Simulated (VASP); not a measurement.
# Cu: convergence, band structure

Cu, Fm-3m (no. 225), 1 atom in the cell. PBEsol; PAW potentials Cu (PBE set). VASP 6.6.1.

Wanted: band energies at the path's corners within 0.006 eV.

What the run is for: bands; Accuracy asked: tight; Route: KPOINTS_OPT.

Band energies at the path's corners: counted from the Fermi level of the mesh, whose own shifts they hold.

POSCAR:
```
Cu
1.0
    0.0000000000      1.8075000000      1.8075000000
    1.8075000000      0.0000000000      1.8075000000
    1.8075000000      1.8075000000      0.0000000000
Cu
1
Direct
    0.0000000000      0.0000000000      0.0000000000
```

The series start from Plane-wave cutoff (eV): 340; Smearing width (eV): 0.1; k-point mesh: 14 × 14 × 14; Electronic threshold (eV): 1e-6; Precision mode (PREC): Accurate; Bands in all (NBANDS): 20; Aspherical gradient terms in the spheres (LASPH): yes; Highest l that the mixer handles (LMAXMIX): 4. Each series keeps the choices made before it, and each single choice may use up half of a tolerance.

## Plane-wave cutoff (eV)

| Plane-wave cutoff (eV) | Band energies at the path's corners, largest deviation (eV) | Time (s) |
|---|---|---|
| 240 | 0.1081 | 9.1 |
| 300 | 0.0087 | 10 |
| 340 | 0.0064 | 11 |
| 380 | 0.0044 | 12 |
| 470 | 0.0014 | 24 |
| 590 (reference) | 0.0000 | 29 |

Chosen: 470, the loosest value from which every tighter one stays within half of the tolerance.

## Smearing width (eV)

| Smearing width (eV) | Band energies at the path's corners, largest deviation (eV) | Time (s) |
|---|---|---|
| 0.4 | 0.0188 | 24 |
| 0.3 | 0.0331 | 23 |
| 0.2 | 0.0402 | 23 |
| 0.15 | 0.0332 | 23 |
| 0.1 | 0.0237 | 24 |
| 0.05 (reference) | 0.0000 | 23 |

Chosen: 0.05; the next looser run is off by more than half of the tolerance, so convergence isn't shown beyond this value.

These runs use the 14 × 14 × 14 mesh.

## k-point mesh

| k-point mesh | Band energies at the path's corners, largest deviation (eV) | Time (s) |
|---|---|---|
| 6 × 6 × 6 | 0.1220 | 12 |
| 7 × 7 × 7 | 0.1546 | 13 |
| 9 × 9 × 9 | 0.1265 | 16 |
| 11 × 11 × 11 | 0.0555 | 17 |
| 14 × 14 × 14 | 0.0724 | 23 |
| 17 × 17 × 17 | 0.0734 | 31 |
| 21 × 21 × 21 (reference) | 0.0000 | 48 |

Chosen: 21 × 21 × 21; the next looser run is off by more than half of the tolerance, so convergence isn't shown beyond this value.

## Electronic threshold (eV)

| Electronic threshold (eV) | Band energies at the path's corners, largest deviation (eV) | Time (s) |
|---|---|---|
| 0.001 | 0.0008 | 38 |
| 0.0001 | 0.0006 | 41 |
| 1e-5 | 0.0006 | 42 |
| 1e-6 | 0.0000 | 48 |
| 1e-7 (reference) | 0.0000 | 50 |

Chosen: 0.001.

## Precision mode (PREC)

| Precision mode (PREC) | Band energies at the path's corners, largest deviation (eV) | Time (s) |
|---|---|---|
| SingleN | 0.0011 | 18 |
| Normal | 0.0001 | 19 |
| Accurate (reference) | 0.0000 | 38 |

Chosen: SingleN.

## Bands in all (NBANDS)

| Bands in all (NBANDS) | Band energies at the path's corners, largest deviation (eV) | Time (s) |
|---|---|---|
| 11 | 0.0006 | 11 |
| 12 | 0.0006 | 11 |
| 13 | 0.0006 | 12 |
| 15 | 0.0006 | 14 |
| 20 | 0.0004 | 18 |
| 30 (reference) | 0.0000 | 29 |

Chosen: 11.

## Aspherical gradient terms in the spheres (LASPH)

| Aspherical gradient terms in the spheres (LASPH) | Band energies at the path's corners, largest deviation (eV) | Time (s) |
|---|---|---|
| no | 0.0015 | 9.5 |
| yes (reference) | 0.0000 | 11 |

Chosen: no.

## Highest l that the mixer handles (LMAXMIX)

| Highest l that the mixer handles (LMAXMIX) | Band energies at the path's corners, largest deviation (eV) | Time (s) |
|---|---|---|
| 2 | 0.0001 | 9.5 |
| 4 | 0.0000 | 9.5 |
| 6 (reference) | 0.0000 | 9.5 |

Chosen: 2.

## All choices together

| Input | Band energies at the path's corners, largest deviation (eV) | Time (s) |
|---|---|---|
| the program's defaults (naive) | 0.1384 | 2.8 |
| chosen settings | 0.0018 | 9.5 |
| reference settings throughout | 0.0000 | 96 |

The chosen settings stay within the tolerance of the reference run, but the reference itself isn't shown to be converged in: Smearing width (eV), k-point mesh.

## The input

INCAR:
```
GGA = PS ; ISMEAR = 1
SIGMA = 0.05 ; LWAVE = F
LCHARG = F ; NBANDS = 11
PREC = SingleN ; LASPH = F
LREAL = F ; ALGO = Normal
EDIFF = 0.001 ; NELM = 120
GGA_COMPAT = F ; ENCUT = 470
LMAXMIX = 2
```

KPOINTS:
```
Automatic mesh
0
Gamma
  21 21 21
  0 0 0
```

KPOINTS_OPT:
```
path GXWKGLUWLK,UX
12
line-mode
reciprocal
 0.0000000000  0.0000000000  0.0000000000  G
 0.5000000000  0.0000000000  0.5000000000  X

 0.5000000000  0.0000000000  0.5000000000  X
 0.5000000000  0.2500000000  0.7500000000  W

 0.5000000000  0.2500000000  0.7500000000  W
 0.3750000000  0.3750000000  0.7500000000  K

 0.3750000000  0.3750000000  0.7500000000  K
 0.0000000000  0.0000000000  0.0000000000  G

 0.0000000000  0.0000000000  0.0000000000  G
 0.5000000000  0.5000000000  0.5000000000  L

 0.5000000000  0.5000000000  0.5000000000  L
 0.6250000000  0.2500000000  0.6250000000  U

 0.6250000000  0.2500000000  0.6250000000  U
 0.5000000000  0.2500000000  0.7500000000  W

 0.5000000000  0.2500000000  0.7500000000  W
 0.5000000000  0.5000000000  0.5000000000  L

 0.5000000000  0.5000000000  0.5000000000  L
 0.3750000000  0.3750000000  0.7500000000  K

 0.6250000000  0.2500000000  0.6250000000  U
 0.5000000000  0.0000000000  0.5000000000  X
```

Commands:
```
cat potpaw_PBE.64/Cu/POTCAR > POTCAR
mpirun -np 1 vasp_std > vasp.out
```

The chosen input took VASP 6.6.1 9.5 s on 1 core (Intel Xeon Platinum 8259CL @ 2.50GHz (Skylake/Cascade Lake)), a shared host.

## An input that fails: fixed density asked without a density file (and a path of k points in place of the mesh)

VASP's message: ERROR: charge density could not be read from file CHGCAR for ICHARG>10.

Changes against the starting input:
```
- NELM = 120
+ NELM = 93
+ ICHARG = 11
```
